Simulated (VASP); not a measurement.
A run of VASP 6.6.1:

File INCAR:

```
SYSTEM = LiMg3
  PREC = Accurate
  ENCUT = 520
  EDIFF = 1E-7
  ISMEAR = -1
  SIGMA = 0.05
  LREAL = .FALSE.
  LASPH = .TRUE.
  NELM = 80
  ALGO = Normal
  ISIF = 2
  LWAVE = .FALSE.
  LCHARG = .TRUE.
  GGA = PE
  LELF = .TRUE.
  LVHAR = .TRUE.
  NBANDS = 12
```

KPOINTS

```
Automatic mesh
0
G
  7 7 8
  0 0 0
```

Contents of POSCAR:

```
LiMg3
1.0
   -2.2731760000      2.2731760000      4.2422110000
    2.2731760000     -2.2731760000      4.2422110000
    2.2731760000      2.2731760000     -4.2422110000
Li Mg
1 3
Direct
    0.0061652600      0.9147606000      0.9713831200
    0.4979449100      0.5284131300      0.0095389600
    0.2479449100      0.7784131300      0.5095389600
    0.7479449100      0.2784131300      0.5095389600
```

Potentials or basis: VASP PAW PBE potentials, release 64 (Li_sv, Mg).

Command:

```bash
$ cat potpaw_PBE.64/Li_sv/POTCAR potpaw_PBE.64/Mg/POTCAR > POTCAR
$ mpirun -np 1 vasp_std > vasp.out
```

Hardware: 1 thread of Intel(R) Xeon(R) 6975P-C (Granite Rapids), on a shared host.

**Question.** How long does it take, and how much memory?

**Answer.** It took 2 min on 1 thread of Intel(R) Xeon(R) 6975P-C (Granite Rapids), on a shared host, peak memory 0.37 GiB. Counts: scf iterations 12, k points 197.
